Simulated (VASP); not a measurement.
# MoPt2 (Immm) in VASP: relaxation of cell and atoms with PBEsol

Aim: the relaxation of cell and atoms of MoPt2 with PBEsol.

All numbers are computed with VASP 6.6.1; they aren't measurements. Logs are shortened: lines on timing, memory, paths and dates and some standing lists are left out, and cuts for length are marked.

### 1 The cell of the first run

It takes space group Immm (No. 71, orthorhombic). The conventional cell has a = 2.748 Å, b = 3.915 Å, c = 8.238 Å, α = 90.00°, β = 90.00°, γ = 90.00°. Mo (site symmetry mmm) has 10 Pt at 2.68 to 2.91 Å and 2 Mo at 2.75 Å within 3.5 Å. Pt (site symmetry mm2) has 7 Pt at 2.42 to 2.93 Å and 5 Mo at 2.68 to 2.91 Å within 3.2 Å.

### 2 Relaxation of cell and atoms, PBEsol

File INCAR:

```
PREC = Accurate
ENCUT = 600
EDIFF = 1E-6
ISMEAR = 0
SIGMA = 0.1
LREAL = False
LASPH = True
NELM = 100
ALGO = Fast
ISIF = 3
LWAVE = False
LCHARG = False
GGA = PS
IBRION = 2
NSW = 100
EDIFFG = -0.05
```

File KPOINTS:

```
Automatic mesh
0
Gamma
  8 8 8
```

File POSCAR:

```
MoPt2
1.0
   -1.3739996695      1.9574995291      4.1189990092
    1.3739996695     -1.9574995291      4.1189990092
    1.3739996695      1.9574995291     -4.1189990092
Mo Pt
1 2
Direct
    0.0000000000      0.0000000000      0.0000000000
    0.3530000000      0.3530000000      0.0000000000
    0.6470000000      0.6470000000      0.0000000000
```

Potentials or basis: VASP PAW PBE potentials, release 64 (Mo_sv, Pt).

On the command line:

```console
cat potpaw_PBE.64/Mo_sv/POTCAR potpaw_PBE.64/Pt/POTCAR > POTCAR
mpirun -np 1 vasp_std > vasp.out
```

OUTCAR:

```text
PREC = Accurate
   ENCUT = 600
   EDIFF = 1E-6
   ISMEAR = 0
   LREAL = False
   LASPH = True
   NELM = 100
   ISIF = 3
   GGA = PS
   IBRION = 2
   NSW = 100
   EDIFFG = -0.05

 ion  position               nearest neighbor table
   1  0.000  0.000  0.000-   3 2.68   3 2.68   3 2.68   2 2.68   3 2.68   2 2.68   2 2.68   2 2.68
                             2 2.91   3 2.91
   2  0.353  0.353  0.000-   3 2.42   1 2.68   1 2.68   1 2.68   1 2.68   1 2.91   3 2.93   3 2.93
                             3 2.93   3 2.93
   3  0.647  0.647  0.000-   2 2.42   1 2.68   1 2.68   1 2.68   1 2.68   1 2.91   2 2.93   2 2.93
                             2 2.93   2 2.93

  LATTYP: Found a body centered orthorhombic cell.
 ALAT       =     2.7479993390
 B/A-ratio  =     1.4246724890
 C/A-ratio  =     2.9978165939

  Lattice vectors:

 A1 = (  -1.3739996695,   1.9574995291,   4.1189990092)
 A2 = (   1.3739996695,  -1.9574995291,   4.1189990092)
 A3 = (   1.3739996695,   1.9574995291,  -4.1189990092)

Analysis of symmetry for initial positions (statically):
=====================================================================
 Subroutine PRICEL returns:
 Original cell was already a primitive cell.

 Routine SETGRP: Setting up the symmetry group for a
 body centered orthorhombic supercell.

 Subroutine GETGRP returns: Found  8 space group operations
 (whereof  8 operations were pure point group operations)
 out of a pool of  8 trial point group operations.

The static configuration has the point symmetry D_2h.

Analysis of symmetry for dynamics (positions and initial velocities):
=====================================================================
 Subroutine PRICEL returns:
 Original cell was already a primitive cell.

 Routine SETGRP: Setting up the symmetry group for a
 body centered orthorhombic supercell.

 Subroutine GETGRP returns: Found  8 space group operations
 (whereof  8 operations were pure point group operations)
 out of a pool of  8 trial point group operations.

The dynamic configuration has the point symmetry D_2h.

 Subroutine INISYM returns: Found  8 space group operations
 (whereof  8 operations are pure point group operations),
 and found     1 'primitive' translations

----------------------------------------------------------------------------------------

                                     Primitive cell

  volume of cell :      44.3139

  direct lattice vectors                    reciprocal lattice vectors
    -1.373999670  1.957499529  4.118999009     0.000000000  0.255427903  0.121388716
     1.373999670 -1.957499529  4.118999009     0.363901106  0.000000000  0.121388716
     1.373999670  1.957499529 -4.118999009     0.363901106  0.255427903  0.000000000

  length of vectors
     4.762964658  4.762964658  4.762964658     0.282804940  0.383613393  0.444598053

  position of ions in fractional coordinates (direct lattice)
     0.000000000  0.000000000  0.000000000
     0.353000000  0.353000000  0.000000000
     0.647000000  0.647000000  0.000000000

  ion indices of the primitive-cell ions
   primitive index   ion index
                 1           1
                 2           2
                 3           3

----------------------------------------------------------------------------------------

 KPOINTS: Automatic mesh

Automatic generation of k-mesh.
 Grid dimensions read from file:
 generate k-points for:    8    8    8

 Generating k-lattice:

  Cartesian coordinates                     Fractional coordinates (reciprocal lattice)
     0.000000000  0.031928488  0.015173589     0.125000000  0.000000000  0.000000000
     0.045487638  0.000000000  0.015173589     0.000000000  0.125000000  0.000000000
     0.045487638  0.031928488  0.000000000     0.000000000  0.000000000  0.125000000

  Length of vectors
     0.035350617  0.047951674  0.055574757

  Shift w.r.t. Gamma in fractional coordinates (k-lattice)
     0.000000000  0.000000000  0.000000000

 Subroutine IBZKPT returns following result:
 ===========================================

 Found     95 irreducible k-points:

 Following reciprocal coordinates:
            Coordinates               Weight
  0.000000  0.000000  0.000000      1.000000
  0.125000  0.000000  0.000000      4.000000
  0.250000  0.000000  0.000000      4.000000
  0.375000  0.000000  0.000000      4.000000
  0.500000  0.000000  0.000000      2.000000
  0.000000  0.125000 -0.000000      4.000000
[... 16 lines left out ...]
  0.125000  0.375000 -0.000000      8.000000
  0.250000  0.375000  0.000000      8.000000
 [... further k-points ...]
   k-points           NKPTS =     95   k-points in BZ     NKDIM =     95   number of bands    NBANDS=     21
   number of dos      NEDOS =    301   number of ions     NIONS =      3
   total plane-waves  NPLWV =  64000
   dimension x,y,z NGX =    40 NGY =   40 NGZ =   40
   dimension x,y,z NGXF=    80 NGYF=   80 NGZF=   80
   ions per type =               1   2
   NGX,Y,Z   is equivalent  to a cutoff of  13.96, 13.96, 13.96 a.u.
   NGXF,Y,Z  is equivalent  to a cutoff of  27.92, 27.92, 27.92 a.u.
 SYSTEM =  unknown system
   PREC   = accura    normal or accurate (medium, high low for compatibility)
   ISTART =      0    job   : 0-new  1-cont  2-samecut
   ICHARG =      2    charge: 1-file 2-atom 10-const
   ISPIN  =      1    spin polarized calculation?
   LNONCOLLINEAR =      F non collinear calculations
   LSORBIT =      F    spin-orbit coupling
   LASPH  =      T    aspherical Exc in radial PAW
   ENCUT  =  600.0 eV  44.10 Ry    6.64 a.u.   9.51  9.51  9.51*2*pi/ulx,y,z
   NELM   =    100;   NELMIN=  2; NELMDL= -5     # of ELM steps
   EDIFF  = 0.1E-05   stopping-criterion for ELM
   LREAL  =      F    real-space projection
   EDIFFG = -.5E-01   stopping-criterion for IOM
   NSW    =    100    number of steps for IOM
   IBRION =      2    ionic relax: 0-MD 1-quasi-New 2-CG
   NFREE  =      1    steps in history (QN), initial steepest desc. (CG)
   ISIF   =      3    stress and relaxation
   ISYM   =      2    0-nonsym 1-usesym 2-fastsym
   POTIM  = 0.5000    time-step for ionic-motion
   TEBEG  =    0.0;   TEEND  =   0.0 temperature during run
   PSTRESS=    0.0 pullay stress
   NELECT =      34.0000    total number of electrons
   NUPDOWN=      -1.0000    fix difference up-down
   EMIN   =  10.00;   EMAX   =-10.00  energy-range for DOS
   EFERMI =   0.00;   METHOD = LEGACY
   ISMEAR =     0;   SIGMA  =   0.10  broadening in eV -4-tet -1-fermi 0-gaus
   EFERMI_NEDOS =   21; number of points for ismear=-14 and -15
   IALGO  =     68    algorithm
   IMIX   =      4    mixing-type and parameters
     AMIX     =   0.40;   BMIX     =  1.00
     AMIX_MAG =   1.60;   BMIX_MAG =  1.00
  volume/ion in A,a.u.               =      14.77        99.68
  Fermi-wavevector in a.u.,A,eV,Ry     =   1.498722  2.832174 30.560975  2.246168
  Thomas-Fermi vector in A             =   2.610445
   LORBIT       =      0    0 simple, 1 ext, 2 COOP (PROOUT), +10 PAW based schemes
   GGA     = PS    functional components
   LHFCALC =     F    Hartree Fock is set to
   AEXX    =    0.0000 exact exchange contribution
   IVDW    =     0    specifies the selected vdW correction
   LEPSILON=     F    determine dielectric tensor
   LRPA    =     F    only Hartree local field effects (RPA)
 conjugate gradient relaxation of ions
 non-spin polarized calculation
 RMM-DIIS sequential band-by-band and
 Gauss-broadening in eV      SIGMA  =   0.10
  energy-cutoff  :      600.00
  volume of cell :       44.31
 maximum number of plane-waves:      1527
 NGX is ok and might be reduce to    40
   NGX = 19   NGY = 19   NGZ = 19

--------------------------------------- Ionic step        1  -------------------------------------------

 number of electron      34.0000000 magnetization

 Free energy of the ion-electron system (eV)
  ---------------------------------------------------
  ext. energy  EPLUGINS =         0.00000000
  ---------------------------------------------------
  free energy    TOTEN  =       -26.32513292 eV

  energy without entropy =      -26.31419044  energy(sigma->0) =      -26.31966168

------------------------ aborting loop because EDIFF is reached ----------------------------------------

  FORCE on cell =-STRESS in cart. coord.  units (eV):
  Direction    XX          YY          ZZ          XY          YZ          ZX
  --------------------------------------------------------------------------------------
  -------------------------------------------------------------------------------------
  Total        0.5607705      1.4702082      7.3339706     -0.0000000      0.0000000      0.0000000
  in kB       20.2747637     53.1556502    265.1610780     -0.0000000      0.0000000      0.0000000
  external PRESSURE =     112.8638306 kB  Pullay stress =       0.0000000 kB
[... 22 lines left out ...]
  energy  without entropy=      -26.3141904354  energy(sigma->0) =      -26.31966168

--------------------------------------- Ionic step        2  -------------------------------------------

 number of electron      34.0000000 magnetization

 E-fermi :   9.9753     XC(G=0): -12.9481

 val. band max:        9.9623376164   @ k =  -0.2500   0.2500  -0.0000
 cond. band min:       9.9765814758   @ k =   0.1250   0.1250   0.0000
 fundamental gap:      0.0142438593
 Fermi energy:         9.9753074241

 k-point     1 :       0.0000    0.0000    0.0000
  band No.  band energies     occupation
      1     -51.5380      2.00000
      2     -25.6765      2.00000
      3     -25.6036      2.00000
      4     -25.0167      2.00000
      5       1.0731      2.00000
      6       4.1249      2.00000
[... 634 lines left out ...]
  FREE ENERGIE OF THE ION-ELECTRON SYSTEM (eV)
  ---------------------------------------------------
  free  energy   TOTEN  =       -26.7858542311 eV

  energy  without entropy=      -26.7739349835  energy(sigma->0) =      -26.77989461

[... ionic steps 4 to 10 ...]

--------------------------------------- Ionic step       11  -------------------------------------------

 number of electron      34.0000001 magnetization

------------------------ aborting loop because EDIFF is reached ----------------------------------------

  FORCE on cell =-STRESS in cart. coord.  units (eV):
  Direction    XX          YY          ZZ          XY          YZ          ZX
  --------------------------------------------------------------------------------------
  -------------------------------------------------------------------------------------
  Total       -0.1622122     -0.0689119     -0.1507480      0.0000000      0.0000000      0.0000000
  in kB       -5.8184604     -2.4718300     -5.4072456      0.0000000      0.0000000      0.0000000
  external PRESSURE =      -4.5658453 kB  Pullay stress =       0.0000000 kB
[... 59 lines left out ...]
  energy  without entropy=      -26.8972731222  energy(sigma->0) =      -26.90267780

--------------------------------------- Ionic step       13  -------------------------------------------

 number of electron      34.0000001 magnetization

 Free energy of the ion-electron system (eV)
  ---------------------------------------------------
  ext. energy  EPLUGINS =         0.00000000
  ---------------------------------------------------
  free energy    TOTEN  =       -26.90837716 eV

  energy without entropy =      -26.89747058  energy(sigma->0) =      -26.90292387

 E-fermi :  12.3154     XC(G=0): -13.7553

 val. band max:       12.3048914700   @ k =   0.2500   0.1250   0.1250
 cond. band min:      12.3227679439   @ k =  -0.3750  -0.3750   0.2500
 fundamental gap:      0.0178764739
 Fermi energy:        12.3154182442

 k-point     1 :       0.0000    0.0000    0.0000
  band No.  band energies     occupation
      1     -49.0866      2.00000
      2     -23.2614      2.00000
      3     -23.2125      2.00000
      4     -22.6369      2.00000
      5       2.3419      2.00000
      6       5.9441      2.00000
[... 597 lines left out ...]
  FREE ENERGIE OF THE ION-ELECTRON SYSTEM (eV)
  ---------------------------------------------------
  free  energy   TOTEN  =       -26.9083771572 eV

  energy  without entropy=      -26.8974705796  energy(sigma->0) =      -26.90292387

 reached required accuracy - stopping structural energy minimisation
```

It took 27 min on 1 thread of AMD EPYC 7R13 (Zen 3), shared host; peak memory 0.3 GiB.

What came out:

- Free energy: -26.9084 eV
- Relaxed volume: 14.87 Å³/atom
- Relaxed cell: a = 4.777 Å, b = 4.777 Å, c = 4.777 Å, α = 146.55°, β = 131.47°, γ = 60.22°
- Space group after relaxing (to 0.1 Å): Immm (No. 71)
- Energy gained by relaxing: 194.4 meV/atom
- Ionic steps: 13
- Pressure after relaxing: 0.0 GPa
- Largest force after relaxing: 0.020 eV/Å
- Band gap on the k mesh: zero (bands 17 and 18 overlap by 2.10 eV)

Forces in eV/Å, atoms in the order of the input:
```
Mo   0.000  0.000  0.000
Pt   0.000  0.000 -0.020
Pt   0.000  0.000  0.020
```

Step by step:
```
step  energy change (eV)  largest force (eV/Å)  pressure (GPa)  volume (Å³)
   1              0.0000                4.8802           11.29        44.31
   2              0.4836                1.0535          -26.81        51.17
   3             -0.4607                0.4603          -11.11        46.62
   4             -0.4728                0.7211           -9.33        46.35
   5             -0.4753                0.9380           -7.93        46.14
   6             -0.4715                0.1528           16.35        42.55
   7             -0.5563                0.4798            2.86        44.28
   8             -0.5796                0.1974           -0.39        44.65
   9             -0.5819                0.0372            0.22        44.57
  10             -0.5831                0.0133           -0.42        44.66
  11             -0.5831                0.0151           -0.46        44.67
  12             -0.5829                0.0274            0.78        44.49
  13             -0.5832                0.0199            0.04        44.60
```

Final structure:
```
Mo Pt
1.0
    -1.37450    1.96293    4.13214
     1.37450   -1.96293    4.13214
     1.37450    1.96293   -4.13214
Mo Pt
1 2
Direct
  0.00000 0.00000 0.00000
  0.33677 0.33677 0.00000
  0.66323 0.66323 0.00000
```

Caveat: the PAW data sets were made with another functional, which shifts forces and pressure a little; spin-orbit coupling is left out, which moves the levels of the heavy elements. Zero-point motion and thermal expansion aren't in these numbers.
